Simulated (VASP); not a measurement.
# Li (Im-3m) in VASP: notebook

Runs on Li. Level: PBEsol. Tasks: single point.

Program: VASP 6.6.1. These are calculated values, not measurements. Logs are shortened: lines on timing, memory, paths and dates and some standing lists are left out, and cuts for length are marked.

## (1) The crystal as given

It takes space group Im-3m (No. 229, cubic). Conventional cell: a = 3.509 Å, b = 3.509 Å, c = 3.509 Å, α = 90.00°, β = 90.00°, γ = 90.00°. Around Li (site symmetry m-3m) lie 8 Li at 3.04 Å.

## (2) Single point, PBEsol

The input, INCAR:

```
PREC = Accurate ; ENCUT = 520
EDIFF = 1E-6 ; ISMEAR = -1
SIGMA = 0.05 ; LREAL = False
LASPH = True ; NELM = 80
ALGO = Normal ; ISIF = 2
LWAVE = False ; LCHARG = True
GGA = PS ; LELF = True
LVHAR = True ; NBANDS = 8
```

The input, KPOINTS:

```
Automatic mesh
0
Gamma
  11 11 11
```

The input, POSCAR:

```
Li
1.0
   -1.7546500000      1.7546500000      1.7546500000
    1.7546500000     -1.7546500000      1.7546500000
    1.7546500000      1.7546500000     -1.7546500000
Li
1
Direct
    0.0000000000      0.0000000000      0.0000000000
```

Potentials or basis: VASP PAW PBE potentials, release 64 (Li_sv).

Launch:

```
cat potpaw_PBE.64/Li_sv/POTCAR > POTCAR
mpirun -np 1 vasp_std > vasp.out
```

OUTCAR:

```text
PREC = Accurate
   ENCUT = 520
   EDIFF = 1E-6
   ISMEAR = -1
   LREAL = False
   LASPH = True
   NELM = 80
   ISIF = 2
   GGA = PS

 ion  position               nearest neighbor table
   1  0.000  0.000  0.000-

  LATTYP: Found a body centered cubic cell.
 ALAT       =     3.5093000000

  Lattice vectors:

 A1 = (  -1.7546500000,   1.7546500000,   1.7546500000)
 A2 = (   1.7546500000,  -1.7546500000,   1.7546500000)
 A3 = (   1.7546500000,   1.7546500000,  -1.7546500000)

Analysis of symmetry for initial positions (statically):
=====================================================================
 Subroutine PRICEL returns:
 Original cell was already a primitive cell.

 Routine SETGRP: Setting up the symmetry group for a
 body centered cubic supercell.

 Subroutine GETGRP returns: Found 48 space group operations
 (whereof 48 operations were pure point group operations)
 out of a pool of 48 trial point group operations.

The static configuration has the point symmetry O_h .

Analysis of symmetry for dynamics (positions and initial velocities):
=====================================================================
 Subroutine PRICEL returns:
 Original cell was already a primitive cell.

 Routine SETGRP: Setting up the symmetry group for a
 body centered cubic supercell.

 Subroutine GETGRP returns: Found 48 space group operations
 (whereof 48 operations were pure point group operations)
 out of a pool of 48 trial point group operations.

The dynamic configuration has the point symmetry O_h .

 Subroutine INISYM returns: Found 48 space group operations
 (whereof 48 operations are pure point group operations),
 and found     1 'primitive' translations

----------------------------------------------------------------------------------------

                                     Primitive cell

  volume of cell :      21.6088

  direct lattice vectors                    reciprocal lattice vectors
    -1.754650000  1.754650000  1.754650000     0.000000000  0.284957114  0.284957114
     1.754650000 -1.754650000  1.754650000     0.284957114  0.000000000  0.284957114
     1.754650000  1.754650000 -1.754650000     0.284957114  0.284957114  0.000000000

  length of vectors
     3.039142950  3.039142950  3.039142950     0.402990215  0.402990215  0.402990215

  position of ions in fractional coordinates (direct lattice)
     0.000000000  0.000000000  0.000000000

  ion indices of the primitive-cell ions
   primitive index   ion index
                 1           1

----------------------------------------------------------------------------------------

 KPOINTS: Automatic mesh

Automatic generation of k-mesh.
 Grid dimensions read from file:
 generate k-points for:   11   11   11

 Generating k-lattice:

  Cartesian coordinates                     Fractional coordinates (reciprocal lattice)
     0.000000000  0.025905192  0.025905192     0.090909091  0.000000000  0.000000000
     0.025905192  0.000000000  0.025905192     0.000000000  0.090909091  0.000000000
     0.025905192  0.025905192  0.000000000     0.000000000  0.000000000  0.090909091

  Length of vectors
     0.036635474  0.036635474  0.036635474

  Shift w.r.t. Gamma in fractional coordinates (k-lattice)
     0.000000000  0.000000000  0.000000000

 Subroutine IBZKPT returns following result:
 ===========================================

 Found     56 irreducible k-points:

 Following reciprocal coordinates:
            Coordinates               Weight
  0.000000  0.000000  0.000000      1.000000
  0.090909  0.000000  0.000000     12.000000
  0.181818  0.000000  0.000000     12.000000
  0.272727  0.000000  0.000000     12.000000
  0.363636  0.000000  0.000000     12.000000
  0.454545  0.000000  0.000000     12.000000
[... 16 lines left out ...]
  0.272727  0.181818  0.090909     48.000000
  0.363636  0.181818  0.090909     24.000000
 [... further k-points ...]
   k-points           NKPTS =     56   k-points in BZ     NKDIM =     56   number of bands    NBANDS=      8
   number of dos      NEDOS =    301   number of ions     NIONS =      1
   total plane-waves  NPLWV =  13824
   dimension x,y,z NGX =    24 NGY =   24 NGZ =   24
   dimension x,y,z NGXF=    48 NGYF=   48 NGZF=   48
   ions per type =               1
   NGX,Y,Z   is equivalent  to a cutoff of  13.13, 13.13, 13.13 a.u.
   NGXF,Y,Z  is equivalent  to a cutoff of  26.26, 26.26, 26.26 a.u.
 SYSTEM =  unknown system
   PREC   = accura    normal or accurate (medium, high low for compatibility)
   ISTART =      0    job   : 0-new  1-cont  2-samecut
   ICHARG =      2    charge: 1-file 2-atom 10-const
   ISPIN  =      1    spin polarized calculation?
   LNONCOLLINEAR =      F non collinear calculations
   LSORBIT =      F    spin-orbit coupling
   LASPH  =      T    aspherical Exc in radial PAW
   ENCUT  =  520.0 eV  38.22 Ry    6.18 a.u.   5.65  5.65  5.65*2*pi/ulx,y,z
   NELM   =     80;   NELMIN=  2; NELMDL= -5     # of ELM steps
   EDIFF  = 0.1E-05   stopping-criterion for ELM
   LREAL  =      F    real-space projection
   EDIFFG = 0.1E-04   stopping-criterion for IOM
   NSW    =      0    number of steps for IOM
   IBRION =     -1    ionic relax: 0-MD 1-quasi-New 2-CG
   NFREE  =      0    steps in history (QN), initial steepest desc. (CG)
   ISIF   =      2    stress and relaxation
   ISYM   =      2    0-nonsym 1-usesym 2-fastsym
   POTIM  = 0.5000    time-step for ionic-motion
   TEBEG  =    0.0;   TEEND  =   0.0 temperature during run
   PSTRESS=    0.0 pullay stress
   NELECT =       3.0000    total number of electrons
   NUPDOWN=      -1.0000    fix difference up-down
   EMIN   =  10.00;   EMAX   =-10.00  energy-range for DOS
   EFERMI =   0.00;   METHOD = LEGACY
   ISMEAR =    -1;   SIGMA  =   0.05  broadening in eV -4-tet -1-fermi 0-gaus
   EFERMI_NEDOS =   21; number of points for ismear=-14 and -15
   IALGO  =     38    algorithm
   IMIX   =      4    mixing-type and parameters
     AMIX     =   0.40;   BMIX     =  1.00
     AMIX_MAG =   1.60;   BMIX_MAG =  1.00
  volume/ion in A,a.u.               =      21.61       145.82
  Fermi-wavevector in a.u.,A,eV,Ry     =   0.847692  1.601906  9.776898  0.718582
  Thomas-Fermi vector in A             =   1.963238
   LORBIT       =      0    0 simple, 1 ext, 2 COOP (PROOUT), +10 PAW based schemes
   GGA     = PS    functional components
   LHFCALC =     F    Hartree Fock is set to
   AEXX    =    0.0000 exact exchange contribution
   IVDW    =     0    specifies the selected vdW correction
   LEPSILON=     F    determine dielectric tensor
   LRPA    =     F    only Hartree local field effects (RPA)
 non-spin polarized calculation
  energy-cutoff  :      520.00
  volume of cell :       21.61
 maximum number of plane-waves:       603
   NGX = 11   NGY = 11   NGZ = 11

 number of electron       2.9999991 magnetization

 Free energy of the ion-electron system (eV)
  ---------------------------------------------------
  ext. energy  EPLUGINS =         0.00000000
  ---------------------------------------------------
  free energy    TOTEN  =        -1.96769071 eV

  energy without entropy =       -1.96396789  energy(sigma->0) =       -1.96582930

 E-fermi :   0.4743     XC(G=0):  -6.8635

 val. band max:        0.4340798177   @ k =  -0.3636   0.4545   0.0909
 cond. band min:       0.4753176106   @ k =   0.4545   0.0000   0.0000
 fundamental gap:      0.0412377930
 Fermi energy:         0.4742883117

 k-point     1 :       0.0000    0.0000    0.0000
  band No.  band energies     occupation
      1     -45.5694      2.00000
      2      -3.0164      2.00000
      3      14.4393      0.00000
      4      14.4393      0.00000
      5      14.4393      0.00000
      6      19.0279      0.00000
      7      19.0279      0.00000
      8      19.0280      0.00000

 k-point     2 :       0.0909    0.0000    0.0000
  band No.  band energies     occupation
      1     -45.5681      2.00000
      2      -2.8636      2.00000
      3      13.4173      0.00000
      4      13.7540      0.00000
      5      14.1831      0.00000
      6      17.3850      0.00000
      7      17.5590      0.00000
      8      19.0523      0.00000

 k-point     3 :       0.1818    0.0000    0.0000
  band No.  band energies     occupation
      1     -45.5646      2.00000
      2      -2.4055      2.00000
      3      10.8667      0.00000
      4      12.5642      0.00000
      5      13.5215      0.00000
      6      15.9881      0.00000
      7      16.5742      0.00000
      8      18.9229      0.00000

 k-point     4 :       0.2727    0.0000    0.0000
  band No.  band energies     occupation
      1     -45.5602      2.00000
      2      -1.6456      2.00000
      3       8.1072      0.00000
      4      11.5266      0.00000
      5      12.7640      0.00000
      6      14.7912      0.00000
      7      16.4597      0.00000
      8      19.5360      0.00000

 k-point     5 :       0.3636    0.0000    0.0000
  band No.  band energies     occupation
      1     -45.5561      2.00000
      2      -0.6141      2.00000
      3       5.6580      0.00000
      4      10.8010      0.00000
      5      12.1680      0.00000
      6      13.9900      0.00000
      7      16.6079      0.00000
      8      20.6348      0.00000
[... 177 lines left out ...]
 k-point    22 :       0.1818    0.1818    0.0909
  band No.  band energies     occupation
      1     -45.5558      2.00000
      2      -0.4247      2.00000
      3       6.7767      0.00000
      4       7.9327      0.00000
      5       9.8298      0.00000
      6      18.6627      0.00000
      7      18.8471      0.00000
      8      21.7301      0.00000

 k-point    23 :       0.2727    0.1818    0.0909
  band No.  band energies     occupation
      1     -45.5534      2.00000
      2       0.7501      0.00800
      3       4.8106      0.00000
      4       7.1420      0.00000
      5       9.4470      0.00000
      6      19.0745      0.00000
      7      19.6331      0.00000
      8      22.5849      0.00000

 k-point    24 :       0.3636    0.1818    0.0909
  band No.  band energies     occupation
      1     -45.5525      2.00000
      2       1.6582      0.00000
      3       3.5841      0.00000
      4       6.9241      0.00000
      5       9.3203      0.00000
      6      19.1238      0.00000
      7      20.0310      0.00000
      8      23.2776      0.00000

 [... further k-points ...]
[... 5 lines left out ...]
  --------------------------------------------------------------------------------------
  -------------------------------------------------------------------------------------
  Total       -0.1205132     -0.1205132     -0.1205132     -0.0000000      0.0000000      0.0000000
  in kB       -8.9353909     -8.9353909     -8.9353909     -0.0000000      0.0000000      0.0000000
  external PRESSURE =      -8.9353909 kB  Pullay stress =       0.0000000 kB

 VOLUME and BASIS-vectors are now :
 -----------------------------------------------------------------------------
  energy-cutoff  :      520.00
  volume of cell :       21.61
      direct lattice vectors                 reciprocal lattice vectors
    -1.754650000  1.754650000  1.754650000     0.000000000  0.284957114  0.284957114
     1.754650000 -1.754650000  1.754650000     0.284957114  0.000000000  0.284957114
     1.754650000  1.754650000 -1.754650000     0.284957114  0.284957114  0.000000000

 POSITION                                       TOTAL-FORCE (eV/Angst)
 -----------------------------------------------------------------------------------
      0.00000      0.00000      0.00000         0.000000      0.000000      0.000000
 -----------------------------------------------------------------------------------
    total drift:                                0.000000      0.000000     -0.000000

  FREE ENERGIE OF THE ION-ELECTRON SYSTEM (eV)
  ---------------------------------------------------
  free  energy   TOTEN  =        -1.9676907128 eV

  energy  without entropy=       -1.9639678855  energy(sigma->0) =       -1.96582930
```

Run time: 3.6 s. Hardware: 1 thread of Intel Xeon Platinum 8375C at 2.90GHz (Ice Lake), shared host; peak memory 0.13 GiB.

Results:

| Property | Result |
| --- | --- |
| Free energy | -1.9677 eV |
| Band gap on the k mesh | none (metal or under the smearing width) |

Levels at points of the mesh, in eV from the Fermi level:
```
           k point  band 1  band 2  band 3  band 4  band 5
(0.00, 0.00, 0.00)  -46.04   -3.49   13.97   13.97   13.97
```

Caveat: the cutoff is under 1.25 times the usual one of these potentials, so pressure, stress and relaxed cells hold a basis-set (Pulay) error; the PAW data sets were made with another functional, which shifts forces and pressure a little.

## (3) Single point, PBEsol (volume scaled by 0.94)

The input, INCAR:

```
SYSTEM = Li
PREC     = Accurate       ! precision mode
ENCUT    = 520            ! plane-wave cutoff, eV
EDIFF    = 1E-7           ! SCF threshold, eV
ISMEAR   = -1             ! smearing method
SIGMA    = 0.05           ! smearing width, eV
LREAL    = .False.        ! projectors in reciprocal space
LASPH    = .True.         ! aspherical terms in the spheres
NELM     = 80             ! most SCF steps
ALGO     = Normal         ! electronic algorithm
ISIF     = 2              ! what is computed and relaxed
LWAVE    = .False.        ! write WAVECAR
LCHARG   = .False.        ! write CHGCAR
GGA      = PS             ! functional
NBANDS   = 8              ! bands
```

The input, KPOINTS:

```
regular mesh
0
Gamma
  11 11 11
  0 0 0
```

The input, POSCAR:

```
Li
1.0
   -1.7188307657      1.7188307657      1.7188307657
    1.7188307657     -1.7188307657      1.7188307657
    1.7188307657      1.7188307657     -1.7188307657
Li
1
Direct
    0.0000000000      0.0000000000      0.0000000000
```

Potentials or basis: VASP PAW PBE potentials, release 64 (Li_sv).

Launch:

```
cat potpaw_PBE.64/Li_sv/POTCAR > POTCAR
mpirun -np 1 vasp_std > vasp.out
```

Wall time 3.7 s (1 thread of Intel Xeon Platinum 8375C at 2.90GHz (Ice Lake), shared host); peak memory 0.13 GiB.

Results (log left out):

```yaml
Free_energy: -1.9710 eV
Band_gap_on_the_k_mesh: none (metal or under the smearing width)
```

Levels at points of the mesh, in eV from the Fermi level:
```csv
k point,band 1,band 2,band 3,band 4,band 5,band 6
"(0.00, 0.00, 0.00)",-45.93,-3.57,14.59,14.59,14.59,19.31
```

Caveat: the cutoff is under 1.25 times the usual one of these potentials, so pressure, stress and relaxed cells hold a basis-set (Pulay) error; the PAW data sets were made with another functional, which shifts forces and pressure a little.

## (4) Single point, PBEsol (volume scaled by 0.96)

The input, INCAR:

```
  PREC = Accurate
  ENCUT = 520
  EDIFF = 1E-6
  ISMEAR = -1
  SIGMA = 0.05
  LREAL = False
  LASPH = True
  NELM = 80
  ALGO = Fast
  ISIF = 2
  LWAVE = False
  LCHARG = True
  GGA = PS
  LELF = True
  LVHAR = True
  NBANDS = 8
```

The input, KPOINTS:

```
Automatic mesh
0
Gamma
  11 11 11
```

The input, POSCAR:

```
Li
1.0
   -1.7309356065      1.7309356065      1.7309356065
    1.7309356065     -1.7309356065      1.7309356065
    1.7309356065      1.7309356065     -1.7309356065
Li
1
Direct
    0.0000000000      0.0000000000      0.0000000000
```

Launch:

```
cat potpaw_PBE.64/Li_sv/POTCAR > POTCAR
mpirun -np 1 vasp_std > vasp.out
```

It took 5.3 s on 1 thread of Intel Xeon Platinum 8375C at 2.90GHz (Ice Lake), shared host; peak memory 0.13 GiB.

It converged, with:

```yaml
Free_energy: -1.9706 eV
Band_gap_on_the_k_mesh: none (metal or under the smearing width)
```

Levels at points of the mesh, in eV from the Fermi level:
| k point | band 1 | band 2 | band 3 | band 4 | band 5 | band 6 |
| --- | --- | --- | --- | --- | --- | --- |
| (0.00, 0.00, 0.00) | -45.98 | -3.54 | 14.37 | 14.37 | 14.37 | 19.05 |

Caveat: the cutoff is under 1.25 times the usual one of these potentials, so pressure, stress and relaxed cells hold a basis-set (Pulay) error; the PAW data sets were made with another functional, which shifts forces and pressure a little.

## (5) Single point, PBEsol (volume scaled by 0.98)

The input, INCAR:

```
SYSTEM = Li
  PREC = Accurate
  ENCUT = 520
  EDIFF = 1E-6
  ISMEAR = -1
  SIGMA = 0.05
  LREAL = .False.
  LASPH = .True.
  NELM = 60
  ALGO = Normal
  ISIF = 2
  LWAVE = .False.
  LCHARG = .True.
  GGA = PS
  LELF = .True.
  LVHAR = .True.
  NBANDS = 8
```

The input, KPOINTS:

```
regular mesh
0
Gamma
  11 11 11
  0 0 0
```

The input, POSCAR:

```
Li
1.0
   -1.7428734707      1.7428734707      1.7428734707
    1.7428734707     -1.7428734707      1.7428734707
    1.7428734707      1.7428734707     -1.7428734707
Li
1
Direct
    0.0000000000      0.0000000000      0.0000000000
```

Launch:

```
cat potpaw_PBE.64/Li_sv/POTCAR > POTCAR
mpirun -np 1 vasp_std > vasp.out
```

It took 4.1 s on 1 thread of Intel Xeon Platinum 8375C at 2.90GHz (Ice Lake), shared host; peak memory 0.13 GiB.

Results (log left out):

- Free energy: -1.9695 eV
- Band gap on the k mesh: none (metal or under the smearing width)

Levels at points of the mesh, in eV from the Fermi level:
| k point | band 1 | band 2 | band 3 | band 4 | band 5 |
| --- | --- | --- | --- | --- | --- |
| (0.00, 0.00, 0.00) | -46.01 | -3.52 | 14.17 | 14.17 | 14.17 |

Caveat: the cutoff is under 1.25 times the usual one of these potentials, so pressure, stress and relaxed cells hold a basis-set (Pulay) error; the PAW data sets were made with another functional, which shifts forces and pressure a little.

## (6) Single point, PBEsol

The input, INCAR:

```
SYSTEM = Li
PREC     = Accurate       ! precision mode
ENCUT    = 520            ! plane-wave cutoff, eV
EDIFF    = 1E-7           ! SCF threshold, eV
ISMEAR   = -1             ! smearing method
SIGMA    = 0.05           ! smearing width, eV
LREAL    = .FALSE.        ! projectors in reciprocal space
LASPH    = .TRUE.         ! aspherical terms in the spheres
NELM     = 60             ! most SCF steps
ALGO     = Normal         ! electronic algorithm
ISIF     = 2              ! what is computed and relaxed
LWAVE    = .FALSE.        ! write WAVECAR
LCHARG   = .FALSE.        ! write CHGCAR
GGA      = PS             ! functional
NBANDS   = 8              ! bands
```

The input, KPOINTS:

```
regular mesh
0
G
  11 11 11
  0 0 0
```

The input, POSCAR:

```
Li
1.0
   -1.7546500000      1.7546500000      1.7546500000
    1.7546500000     -1.7546500000      1.7546500000
    1.7546500000      1.7546500000     -1.7546500000
Li
1
Direct
    0.0000000000      0.0000000000      0.0000000000
```

Potentials or basis: VASP PAW PBE potentials, release 64 (Li_sv).

Launch:

```
cat potpaw_PBE.64/Li_sv/POTCAR > POTCAR
mpirun -np 1 vasp_std > vasp.out
```

Wall time 4.6 s (1 thread of Intel Xeon Platinum 8375C at 2.90GHz (Ice Lake), shared host); peak memory 0.13 GiB.

The run converged. Its results:

* Free energy: -1.9677 eV
* Band gap on the k mesh: none (metal or under the smearing width)

Levels at points of the mesh, in eV from the Fermi level:
```csv
k point,band 1,band 2,band 3,band 4,band 5,band 6
"(0.00, 0.00, 0.00)",-46.04,-3.49,13.97,13.97,13.97,18.55
```

Caveat: the cutoff is under 1.25 times the usual one of these potentials, so pressure, stress and relaxed cells hold a basis-set (Pulay) error; the PAW data sets were made with another functional, which shifts forces and pressure a little.

## (7) The runs side by side

```tsv
cell	gap on the mesh (eV)
as given	none
volume scaled by 0.94	none
volume scaled by 0.96	none
volume scaled by 0.98	none
```

Alike in all rows: task single point; level PBEsol; potentials or basis VASP PAW PBE potentials, release 64 (Li_sv); no spin polarisation; k mesh 11 × 11 × 11; cutoff (eV) 520; smearing fermi-dirac 0.05 eV.

Caveats: the cutoff is under 1.25 times the usual one of these potentials, so pressure, stress and relaxed cells hold a basis-set (Pulay) error; the PAW data sets were made with another functional, which shifts forces and pressure a little.

Absolute energies hang on the potentials; compare differences alone.
